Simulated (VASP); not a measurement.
# HgPd (Potarite) (P1) in VASP: further runs

The runs below take HgPd (Potarite) through single point, with PBEsol.

Everything below comes from runs of VASP 6.6.1. Logs are shortened: lines on timing, memory, paths and dates and some standing lists are left out, and cuts for length are marked.

**1. The cell of the first run**

The typed cell holds 2 atoms: a = 3.015 Å, b = 2.953 Å, c = 3.677 Å, α = 90.30°, β = 88.53°, γ = 90.89°.

**2. Single point, PBEsol**

The input, INCAR:

```
SYSTEM = HgPd
PREC = Accurate
ENCUT = 520
EDIFF = 1E-7
ISMEAR = -1
SIGMA = 0.1
LREAL = .False.
LASPH = .True.
NELM = 80
ALGO = Normal
ISIF = 2
LWAVE = .False.
LCHARG = .False.
GGA = PS
NBANDS = 18
```

The input, KPOINTS:

```
Automatic mesh
0
Gamma
  7 7 5
  0 0 0
```

The input, POSCAR:

```
HgPd
1.0
    3.0146100000     -0.0230800000      0.0387000000
   -0.0230800000      2.9528000000     -0.0077400000
    0.0473400000     -0.0094700000      3.6763800000
Hg Pd
1 1
Direct
    0.0063600000      0.0032300000      0.0019500000
    0.5017300000      0.5048700000      0.5096400000
```

Potentials or basis: VASP PAW PBE potentials, release 64 (Hg, Pd).

Launch:

```sh
$ cat potpaw_PBE.64/Hg/POTCAR potpaw_PBE.64/Pd/POTCAR > POTCAR
$ mpirun -np 1 vasp_std > vasp.out
```

OUTCAR:

```text
SYSTEM = HgPd
   PREC = Accurate
   ENCUT = 520
   EDIFF = 1E-7
   ISMEAR = -1
   LREAL = .False.
   LASPH = .True.
   NELM = 80
   ISIF = 2
   GGA = PS

 ion  position               nearest neighbor table
   1  0.006  0.003  0.002-   2 2.74   2 2.75   2 2.79   2 2.79   2 2.81   2 2.82   2 2.83   2 2.85

   2  0.502  0.505  0.510-   1 2.74   1 2.75   1 2.79   1 2.79   1 2.81   1 2.82   1 2.83   1 2.85

  LATTYP: Found a triclinic cell.
 ALAT       =     4.1872985971
 B/A-ratio  =     0.7200219109
 C/A-ratio  =     1.6574437176
 COS(alpha) =     0.0004373556
 COS(beta)  =     0.5984321834
 COS(gamma) =     0.7090886022

  Lattice vectors:

 A1 = (  -2.9915300000,  -2.9297200000,  -0.0309600000)
 A2 = (  -3.0146100000,   0.0230800000,  -0.0387000000)
 A3 = (  -0.0011800000,  -5.8961300000,  -3.6609000000)

Analysis of symmetry for initial positions (statically):
=====================================================================
 Subroutine PRICEL returns:
 Original cell was already a primitive cell.

 Routine SETGRP: Setting up the symmetry group for a
 triclinic supercell.

 Subroutine GETGRP returns: Found  1 space group operations
 (whereof  1 operations were pure point group operations)
 out of a pool of  2 trial point group operations.

The static configuration has the point symmetry C_1 .

Analysis of symmetry for dynamics (positions and initial velocities):
=====================================================================
 Subroutine PRICEL returns:
 Original cell was already a primitive cell.

 Routine SETGRP: Setting up the symmetry group for a
 triclinic supercell.

 Subroutine GETGRP returns: Found  1 space group operations
 (whereof  1 operations were pure point group operations)
 out of a pool of  2 trial point group operations.

The dynamic configuration has the point symmetry C_1 .

 Subroutine INISYM returns: Found  1 space group operations
 (whereof  1 operations are pure point group operations),
 and found     1 'primitive' translations

----------------------------------------------------------------------------------------

                                     Primitive cell

  volume of cell :      32.7179

[... 81 lines left out ...]
   ICHARG =      2    charge: 1-file 2-atom 10-const
   ISPIN  =      1    spin polarized calculation?
   LNONCOLLINEAR =      F non collinear calculations
   LSORBIT =      F    spin-orbit coupling
   LASPH  =      T    aspherical Exc in radial PAW
   ENCUT  =  520.0 eV  38.22 Ry    6.18 a.u.   5.61  5.49  6.84*2*pi/ulx,y,z
   NELM   =     80;   NELMIN=  2; NELMDL= -5     # of ELM steps
   EDIFF  = 0.1E-06   stopping-criterion for ELM
   LREAL  =      F    real-space projection
   EDIFFG = 0.1E-05   stopping-criterion for IOM
   NSW    =      0    number of steps for IOM
   IBRION =     -1    ionic relax: 0-MD 1-quasi-New 2-CG
   NFREE  =      0    steps in history (QN), initial steepest desc. (CG)
   ISIF   =      2    stress and relaxation
   ISYM   =      2    0-nonsym 1-usesym 2-fastsym
   POTIM  = 0.5000    time-step for ionic-motion
   TEBEG  =    0.0;   TEEND  =   0.0 temperature during run
   PSTRESS=    0.0 pullay stress
   NELECT =      22.0000    total number of electrons
   NUPDOWN=      -1.0000    fix difference up-down
   EMIN   =  10.00;   EMAX   =-10.00  energy-range for DOS
   EFERMI =   0.00;   METHOD = LEGACY
   ISMEAR =    -1;   SIGMA  =   0.10  broadening in eV -4-tet -1-fermi 0-gaus
   EFERMI_NEDOS =   21; number of points for ismear=-14 and -15
   IALGO  =     38    algorithm
   IMIX   =      4    mixing-type and parameters
     AMIX     =   0.40;   BMIX     =  1.00
     AMIX_MAG =   1.60;   BMIX_MAG =  1.00
  volume/ion in A,a.u.               =      16.36       110.40
  Fermi-wavevector in a.u.,A,eV,Ry     =   1.434236  2.710314 27.987643  2.057034
  Thomas-Fermi vector in A             =   2.553667
   LORBIT       =      0    0 simple, 1 ext, 2 COOP (PROOUT), +10 PAW based schemes
   GGA     = PS    functional components
   LHFCALC =     F    Hartree Fock is set to
   AEXX    =    0.0000 exact exchange contribution
   IVDW    =     0    specifies the selected vdW correction
   LEPSILON=     F    determine dielectric tensor
   LRPA    =     F    only Hartree local field effects (RPA)
 non-spin polarized calculation
  energy-cutoff  :      520.00
  volume of cell :       32.72
 maximum number of plane-waves:       891
   NGX = 11   NGY = 11   NGZ = 13

 number of electron      21.9999997 magnetization

 Free energy of the ion-electron system (eV)
  ---------------------------------------------------
  ext. energy  EPLUGINS =         0.00000000
  ---------------------------------------------------
  free energy    TOTEN  =        -6.95938222 eV

  energy without entropy =       -6.94990401  energy(sigma->0) =       -6.95464312

 E-fermi :   7.1589     XC(G=0): -12.9413

 val. band max:        7.0750574132   @ k =   0.0000  -0.4286   0.4000
 cond. band min:       7.3997953038   @ k =  -0.2857   0.1429   0.4000
 fundamental gap:      0.3247378906
 Fermi energy:         7.1588653185

 k-point     1 :       0.0000    0.0000    0.0000
  band No.  band energies     occupation
      1      -2.8822      2.00000
      2      -1.5836      2.00000
      3      -1.2724      2.00000
      4       0.0751      2.00000
      5       0.2016      2.00000
      6       0.7055      2.00000
[... 481 lines left out ...]
      5       0.3635      2.00000
      6       2.7341      2.00000
[... 10 lines left out ...]
     17      19.3452      0.00000
     18      20.0703      0.00000

 [... further k-points ...]

------------------------ aborting loop because EDIFF is reached ----------------------------------------

  FORCE on cell =-STRESS in cart. coord.  units (eV):
  Direction    XX          YY          ZZ          XY          YZ          ZX
  --------------------------------------------------------------------------------------
  -------------------------------------------------------------------------------------
  Total        1.2491272      1.7244076      1.4520400      0.1853876      0.0653823     -0.5194621
  in kB       61.1691113     84.4433497     71.1056505      9.0783349      3.2017379    -25.4377905
  external PRESSURE =      72.2393705 kB  Pullay stress =       0.0000000 kB

 VOLUME and BASIS-vectors are now :
 -----------------------------------------------------------------------------
  energy-cutoff  :      520.00
  volume of cell :       32.72
      direct lattice vectors                 reciprocal lattice vectors
     3.014610000 -0.023080000  0.038700000     0.331792399  0.002582211 -0.004265772
    -0.023080000  2.952800000 -0.007740000     0.002582208  0.338683992  0.000839167
     0.047340000 -0.009470000  3.676380000    -0.003487229  0.000685860  0.272053373

 POSITION                                       TOTAL-FORCE (eV/Angst)
 -----------------------------------------------------------------------------------
      0.01919      0.00937      0.00739        -0.098893      0.023900      0.265972
      1.52499      1.47437      1.88914         0.098893     -0.023900     -0.265972
 -----------------------------------------------------------------------------------
    total drift:                                0.000037     -0.000037      0.000016

  FREE ENERGIE OF THE ION-ELECTRON SYSTEM (eV)
  ---------------------------------------------------
  free  energy   TOTEN  =        -6.9593822226 eV

  energy  without entropy=       -6.9499040129  energy(sigma->0) =       -6.95464312
```

OSZICAR:

```text
N       E                     dE             d eps       ncg     rms          rms(c)
DAV:   1     0.150395618148E+03    0.15040E+03   -0.11887E+04  4516   0.123E+03
DAV:   2    -0.437042505260E+01   -0.15477E+03   -0.14629E+03  4604   0.299E+02
DAV:   3    -0.734797299899E+01   -0.29775E+01   -0.29679E+01  5070   0.472E+01
DAV:   4    -0.736100381294E+01   -0.13031E-01   -0.13029E-01  4808   0.281E+00
DAV:   5    -0.736117203903E+01   -0.16823E-03   -0.16823E-03  4942   0.361E-01    0.111E+01
DAV:   6    -0.701100065988E+01    0.35017E+00   -0.60166E-01  4866   0.128E+01    0.817E+00
DAV:   7    -0.697142181756E+01    0.39579E-01   -0.23046E-01  4662   0.430E+00    0.291E+00
DAV:   8    -0.696100537649E+01    0.10416E-01   -0.48194E-02  4612   0.237E+00    0.128E+00
DAV:   9    -0.695941010209E+01    0.15953E-02   -0.81630E-03  4672   0.131E+00    0.172E-01
DAV:  10    -0.695938226283E+01    0.27839E-04   -0.25486E-04  4710   0.133E-01    0.619E-02
DAV:  11    -0.695938236771E+01   -0.10488E-06   -0.35873E-05  4862   0.578E-02    0.507E-03
DAV:  12    -0.695938207672E+01    0.29099E-06   -0.23747E-06  4690   0.218E-02    0.556E-03
DAV:  13    -0.695938222330E+01   -0.14658E-06   -0.21375E-07  3398   0.656E-03    0.629E-04
DAV:  14    -0.695938222260E+01    0.69576E-09   -0.17240E-08  2284   0.167E-03
   1 F= -.69593822E+01 E0= -.69546431E+01  d E =-.947821E-02
```

Wall time 18 s (1 thread of Intel Xeon 6975P-C (Granite Rapids), shared host); peak memory 0.2 GiB.

Results:

```
Free energy            : -6.9594 eV
Pressure               : 7.2 GPa
Largest force          : 0.285 eV/Å
Band gap on the k mesh : zero (band 11 reaches 9.02 eV, above the bottom of band 12 at 5.70 eV)
```

Forces on the atoms (eV/Å):
```
Hg  -0.099  0.024  0.266
Pd   0.099 -0.024 -0.266
```

Stress tensor (GPa, compression positive):
```
 6.12  0.91 -2.54
 0.91  8.44  0.32
-2.54  0.32  7.11
```

Levels at points of the mesh, in eV from the Fermi level:
```tsv
k point	band 9	band 10	band 11	band 12	band 13	band 14
(0.00, 0.00, 0.00)	-1.47	-1.40	-1.28	2.60	8.12	8.78
```

Caveat: the PAW data sets were made with another functional, which shifts forces and pressure a little; spin-orbit coupling is left out, which moves the levels of the heavy elements.

**3. Single point, PBEsol**

The input, INCAR:

```
SYSTEM = HgPd
PREC = Accurate ; ENCUT = 520
EDIFF = 1E-7 ; ISMEAR = -1
SIGMA = 0.1 ; LREAL = .False.
LASPH = .True. ; NELM = 60
ALGO = Normal ; ISIF = 2
LWAVE = .False. ; LCHARG = .True.
GGA = PS ; LELF = .True.
LVHAR = .True. ; NBANDS = 18
```

KPOINTS is that of step 2.

Changes to POSCAR since step 2:

```diff
@@ -8,3 +8,3 @@
 Direct
-    0.0063600000      0.0032300000      0.0019500000
+    0.0063703288      0.0045847360      0.0019527434
     0.5017300000      0.5048700000      0.5096400000
```

Potentials or basis: VASP PAW PBE potentials, release 64 (Hg, Pd).

Launch:

```sh
$ cat potpaw_PBE.64/Hg/POTCAR potpaw_PBE.64/Pd/POTCAR > POTCAR
$ mpirun -np 1 vasp_std > vasp.out
```

It took 20 s on 1 thread of Intel Xeon 6975P-C (Granite Rapids), shared host; peak memory 0.2 GiB.

It converged, with:

- Free energy: -6.9594 eV
- Pressure: 7.2 GPa
- Largest force: 0.284 eV/Å
- Band gap on the k mesh: zero (band 11 reaches 9.02 eV, above the bottom of band 12 at 5.70 eV)

Forces on the atoms (eV/Å):
```
Hg  -0.100  0.004  0.265
Pd   0.100 -0.004 -0.265
```

Stress tensor (GPa, compression positive):
```
 6.12  0.91 -2.54
 0.91  8.44  0.30
-2.54  0.30  7.11
```

Levels at points of the mesh, in eV from the Fermi level:
```
           k point  band 9  band 10  band 11  band 12  band 13  band 14
(0.00, 0.00, 0.00)   -1.47    -1.40    -1.28     2.60     8.12     8.78
```

Caveat: the PAW data sets were made with another functional, which shifts forces and pressure a little; spin-orbit coupling is left out, which moves the levels of the heavy elements.
